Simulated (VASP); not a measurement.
# B18HN18 (a cell with a defect) in VASP: settings compared

B18HN18 (a cell with a defect) is run at these levels: r2SCAN, PBE; tasks: single point.

Everything below comes from runs of VASP 6.6.1. Logs are shortened: lines on timing, memory, paths and dates and some standing lists are left out, and cuts for length are marked.

## (1) The cell of the first run

The cell holds a defect, 37 atoms: a = 7.465 Å, b = 7.465 Å, c = 6.495 Å, α = 90.00°, β = 90.00°, γ = 120.00°.

## (2) Single point, r2SCAN

POSCAR

```
B18HN18
1.0
    7.4650312800      0.0000000000      0.0000000000
   -3.7325156400      6.4649067300      0.0000000000
    0.0000000000      0.0000000000      6.4954828800
B N H
18 18 1
Direct
    0.1101621200      0.2166269900      0.2450553300
    0.2184055500      0.1044704000      0.7521201800
    0.1094402400      0.5495018100      0.2483217600
    0.2171638600      0.4377842600      0.7560352200
    0.1101455900      0.8831669400      0.2453279800
    0.2170662700      0.7697462800      0.7580760200
    0.4427514200      0.2161021500      0.2483197500
    0.5506373700      0.1042960500      0.7533639400
    0.4422534100      0.5487112800      0.2454222800
    0.5505446500      0.4365944300      0.7525356200
    0.4423266400      0.8831389200      0.2460372000
    0.5421541200      0.7661610500      0.7478705700
    0.7758056700      0.2165456900      0.2458445600
    0.8887574800      0.1126936500      0.7468906300
    0.7757577300      0.5487436200      0.2454149100
    0.8852457400      0.4378900500      0.7580303800
    0.7761468000      0.8829260800      0.2338419300
    0.8885819800      0.7664524300      0.7469086400
    0.1071291000      0.2151892500      0.7529667700
    0.2201123900      0.1054299500      0.2464678300
    0.1068853100      0.5481040000      0.7573634700
    0.2201572600      0.4387898600      0.2477647100
    0.1069222700      0.8811809000      0.7544406800
    0.2201443300      0.7720990500      0.2486263000
    0.4403158400      0.2146634100      0.7517157600
    0.5534734500      0.1053831500      0.2478953700
    0.4398212700      0.5478641800      0.7534788200
    0.5534571500      0.4387427400      0.2470008600
    0.4399361100      0.8813681800      0.7559051900
    0.5536792600      0.7721832600      0.2415207900
    0.7736100100      0.2149712600      0.7550303900
    0.8867804600      0.1052838100      0.2410436900
    0.7738496400      0.5480878800      0.7552500200
    0.8868196900      0.4387355600      0.2483876200
    0.7733128300      0.8814577900      0.7074026100
    0.8866892300      0.7721597200      0.2405952300
    0.7716804000      0.8804561300      0.5458114400
```

INCAR.step1

```
SYSTEM = B18HN18
PREC = Accurate
ENCUT = 580
ISMEAR = -1
SIGMA = 0.01
LREAL = Auto
LASPH = .True.
NELM = 120
NELECT = 144.0
NBANDS = 96
GGA = PE
ALGO = Normal
EDIFF = 1E-5
LWAVE = .True.
LCHARG = .False.
GGA_COMPAT = .False.
```

INCAR.step2

```
SYSTEM = B18HN18
PREC = Accurate
ENCUT = 580
EDIFF = 1E-6
ISMEAR = -1
SIGMA = 0.01
LREAL = Auto
LASPH = .True.
NELM = 120
ALGO = Normal
ISIF = 2
LWAVE = .False.
LCHARG = .False.
METAGGA = R2SCAN
LMIXTAU = .True.
NELECT = 144.0
NBANDS = 96
ISTART = 1
GGA_COMPAT = .False.
```

KPOINTS

```
Automatic mesh
0
Gamma
  1 1 1
  0.25 0.25 0.25
```

Potentials or basis: VASP PAW PBE potentials, release 64 (B, N, H).

Command:

```
$ cat potpaw_PBE.64/B/POTCAR potpaw_PBE.64/N/POTCAR potpaw_PBE.64/H/POTCAR > POTCAR
$ cp INCAR.step1 INCAR
$ mpirun -np 1 vasp_std > vasp.out
$ cp INCAR.step2 INCAR
$ mpirun -np 1 vasp_std > vasp.out
```

OUTCAR:

```text
SYSTEM = B18HN18
   PREC = Accurate
   ENCUT = 580
   EDIFF = 1E-6
   ISMEAR = -1
   LREAL = Auto
   LASPH = .True.
   NELM = 120
   ISIF = 2
   METAGGA = R2SCAN
   NELECT = 144.0
   ISTART = 1

 ion  position               nearest neighbor table
   1  0.110  0.217  0.245-  20 1.43  22 1.44  32 1.44
   2  0.218  0.104  0.752-  25 1.43  19 1.44  23 1.44
   3  0.109  0.550  0.248-  22 1.43  24 1.44  34 1.44
   4  0.217  0.438  0.756-  21 1.43  19 1.44  27 1.44
   5  0.110  0.883  0.245-  24 1.43  20 1.44  36 1.44
   6  0.217  0.770  0.758-  23 1.43  21 1.43  29 1.44
[... 26 lines left out ...]
  33  0.774  0.548  0.755-  18 1.41  16 1.43  10 1.44
  34  0.887  0.439  0.248-  15 1.43  13 1.44   3 1.44
  35  0.773  0.881  0.707-  37 1.05  18 1.51  14 1.52  12 1.52
  36  0.887  0.772  0.241-  17 1.43  15 1.44   5 1.44
  37  0.772  0.880  0.546-  35 1.05

  LATTYP: Found a hexagonal cell.
 ALAT       =     7.4650312800
 C/A-ratio  =     0.8701213212

  Lattice vectors:

 A1 = (   7.4650312800,   0.0000000000,   0.0000000000)
 A2 = (  -3.7325156400,   6.4649067300,   0.0000000000)
 A3 = (   0.0000000000,   0.0000000000,   6.4954828800)

Analysis of symmetry for initial positions (statically):
=====================================================================
 Subroutine PRICEL returns:
 Original cell was already a primitive cell.

 Routine SETGRP: Setting up the symmetry group for a
 hexagonal supercell.

 Subroutine GETGRP returns: Found  1 space group operations
 (whereof  1 operations were pure point group operations)
 out of a pool of 24 trial point group operations.

The static configuration has the point symmetry C_1 .

Analysis of symmetry for dynamics (positions and initial velocities):
=====================================================================
 Subroutine PRICEL returns:
 Original cell was already a primitive cell.

 Routine SETGRP: Setting up the symmetry group for a
 hexagonal supercell.

 Subroutine GETGRP returns: Found  1 space group operations
 (whereof  1 operations were pure point group operations)
 out of a pool of 24 trial point group operations.

The dynamic configuration has the point symmetry C_1 .

 Subroutine INISYM returns: Found  1 space group operations
[... 148 lines left out ...]
   EDIFF  = 0.1E-05   stopping-criterion for ELM
   LREAL  =      T    real-space projection
   EDIFFG = 0.1E-04   stopping-criterion for IOM
   NSW    =      0    number of steps for IOM
   IBRION =     -1    ionic relax: 0-MD 1-quasi-New 2-CG
   NFREE  =      0    steps in history (QN), initial steepest desc. (CG)
   ISIF   =      2    stress and relaxation
   ISYM   =      2    0-nonsym 1-usesym 2-fastsym
   POTIM  = 0.5000    time-step for ionic-motion
   TEBEG  =    0.0;   TEEND  =   0.0 temperature during run
   PSTRESS=    0.0 pullay stress
   NELECT =     144.0000    total number of electrons
   NUPDOWN=      -1.0000    fix difference up-down
   EMIN   =  10.00;   EMAX   =-10.00  energy-range for DOS
   EFERMI =   0.00;   METHOD = LEGACY
   ISMEAR =    -1;   SIGMA  =   0.01  broadening in eV -4-tet -1-fermi 0-gaus
   EFERMI_NEDOS =   21; number of points for ismear=-14 and -15
   IALGO  =     38    algorithm
   IMIX   =      4    mixing-type and parameters
     AMIX     =   0.40;   BMIX     =  1.00
     AMIX_MAG =   1.60;   BMIX_MAG =  1.00
  volume/ion in A,a.u.               =       8.47        57.17
  Fermi-wavevector in a.u.,A,eV,Ry     =   1.263166  2.387038 21.709310  1.595589
  Thomas-Fermi vector in A             =   2.396537
   LORBIT       =      0    0 simple, 1 ext, 2 COOP (PROOUT), +10 PAW based schemes
   METAGGA = R2SCAN    functional components
   LHFCALC =     F    Hartree Fock is set to
   AEXX    =    0.0000 exact exchange contribution
   IVDW    =     0    specifies the selected vdW correction
   LEPSILON=     F    determine dielectric tensor
   LRPA    =     F    only Hartree local field effects (RPA)
 non-spin polarized calculation
  energy-cutoff  :      580.00
  volume of cell :      313.48
 maximum number of plane-waves:      9934
 NGX is ok and might be reduce to    60
   NGX = 29   NGY = 29   NGZ = 25

 number of electron     144.0000003 magnetization

 Free energy of the ion-electron system (eV)
  ---------------------------------------------------
  ext. energy  EPLUGINS =         0.00000000
  ---------------------------------------------------
  free energy    TOTEN  =      -354.35158614 eV

  energy without entropy =     -354.35158614  energy(sigma->0) =     -354.35158614

 E-fermi :   2.4538     XC(G=0): -10.9294

 val. band max:        2.1920208517   @ k =  -0.2500  -0.2500   0.2500
 cond. band min:       6.9699728996   @ k =   0.5000   0.2500   0.2500
 fundamental gap:      4.7779520478
 Fermi energy:         2.4537706281

 k-point     1 :       0.2500    0.2500    0.2500
  band No.  band energies     occupation
      1     -17.0846      2.00000
      2     -16.0545      2.00000
      3     -15.7339      2.00000
      4     -15.6636      2.00000
      5     -15.1647      2.00000
      6     -15.0782      2.00000
[... 511 lines left out ...]
     83       9.7094      0.00000
     84      10.1184      0.00000
 [bands above 84 left out]

------------------------ aborting loop because EDIFF is reached ----------------------------------------

  FORCE on cell =-STRESS in cart. coord.  units (eV):
  Direction    XX          YY          ZZ          XY          YZ          ZX
  --------------------------------------------------------------------------------------
  -------------------------------------------------------------------------------------
  Total        9.6255498      8.4530773     -5.3632261     -0.9751374     -0.0477898     -0.0248047
  in kB       49.1961127     43.2036145    -27.4114082     -4.9839202     -0.2442532     -0.1267767
  external PRESSURE =      21.6627730 kB  Pullay stress =       0.0000000 kB

 VOLUME and BASIS-vectors are now :
 -----------------------------------------------------------------------------
  energy-cutoff  :      580.00
  volume of cell :      313.48
      direct lattice vectors                 reciprocal lattice vectors
     7.465031280  0.000000000  0.000000000     0.133957912  0.077340636  0.000000000
    -3.732515640  6.464906730  0.000000000     0.000000000  0.154681273  0.000000000
     0.000000000  0.000000000  6.495482880     0.000000000  0.000000000  0.153953142

 POSITION                                       TOTAL-FORCE (eV/Angst)
 -----------------------------------------------------------------------------------
      0.01380      1.40047      1.59175        -0.158952      0.116641     -0.003228
      1.24047      0.67539      4.88538         0.219437     -0.127416      0.001700
     -1.23405      3.55248      1.61297        -0.197510      0.106301     -0.003421
     -0.01290      2.83023      4.91081         0.152280     -0.084571      0.024633
     -2.47419      5.70959      1.59352        -0.166388      0.110562     -0.011204
     -1.25268      4.97634      4.92407         0.207686     -0.111401     -0.027528
[... 29 lines left out ...]
      3.73706      4.99194      1.56278         0.158561     -0.082054      0.025966
      2.47430      5.69207      3.54531         0.005914      0.014863      0.286565
 -----------------------------------------------------------------------------------
    total drift:                                0.026138     -0.033036     -0.023913

  FREE ENERGIE OF THE ION-ELECTRON SYSTEM (eV)
  ---------------------------------------------------
  free  energy   TOTEN  =      -354.3515861403 eV

  energy  without entropy=     -354.3515861403  energy(sigma->0) =     -354.35158614
```

OUTCAR.step1:

```text
SYSTEM = B18HN18
   PREC = Accurate
   ENCUT = 580
   ISMEAR = -1
   LREAL = Auto
   LASPH = .True.
   NELM = 120
[... 834 lines left out ...]
     -1.25268      4.97634      4.92407         0.208117     -0.094180     -0.012637
[... 29 lines left out ...]
      3.73706      4.99194      1.56278         0.189397     -0.099318      0.017492
      2.47430      5.69207      3.54531         0.004678      0.013878     -0.013323
 -----------------------------------------------------------------------------------
    total drift:                                0.024478     -0.032253     -0.019123

  FREE ENERGIE OF THE ION-ELECTRON SYSTEM (eV)
  ---------------------------------------------------
  free  energy   TOTEN  =      -323.1548899965 eV

  energy  without entropy=     -323.1548899965  energy(sigma->0) =     -323.15489000
```

Run time: 10 min. Hardware: 1 thread of Intel Xeon 6975P-C (Granite Rapids), shared host; peak memory 0.56 GiB.

Results:

```
Free energy   : -354.3516 eV
Largest force : 0.311 eV/Å
```

Forces in eV/Å, atoms in the order of the input:
```
B   -0.159  0.117 -0.003
B    0.219 -0.127  0.002
B   -0.198  0.106 -0.003
B    0.152 -0.085  0.025
B   -0.166  0.111 -0.011
B    0.208 -0.111 -0.028
B   -0.200  0.115 -0.008
B    0.156 -0.084  0.009
B   -0.166  0.090 -0.006
B    0.221 -0.133  0.005
B   -0.212  0.113 -0.003
B    0.033 -0.123 -0.040
B   -0.217  0.127 -0.003
B    0.127  0.054 -0.044
B   -0.183  0.084 -0.009
B    0.198 -0.135 -0.033
B   -0.171  0.089 -0.045
B    0.262 -0.164  0.030
N   -0.199  0.040  0.018
N    0.189 -0.112  0.014
N   -0.179  0.104  0.020
N    0.185 -0.115 -0.001
N   -0.237  0.151 -0.003
N    0.186 -0.102 -0.015
N   -0.230  0.141  0.000
N    0.208 -0.110 -0.014
N   -0.148  0.136  0.023
N    0.187 -0.099  0.004
N   -0.138  0.031 -0.005
N    0.213 -0.083  0.002
N   -0.105  0.116  0.011
N    0.171 -0.141  0.001
N   -0.253  0.133 -0.022
N    0.180 -0.106 -0.009
N   -0.100  0.041 -0.170
N    0.159 -0.082  0.026
H    0.006  0.015  0.287
```

Levels at points of the mesh, in eV from the Fermi level:
```tsv
k point	band 70	band 71	band 72	band 73	band 74	band 75
(0.25, 0.25, 0.25)	-0.64	-0.52	-0.26	4.53	4.96	5.16
```

Caveat: the k points lie up to 0.97 Å⁻¹ apart; the cell carries a net charge on a neutralising background, which shifts energy and pressure; the cell is charged against a uniform background, so pressure and absolute levels hang on convention; the PAW data sets were made with another functional, which shifts forces and pressure a little.

[end of part 1 of 2]
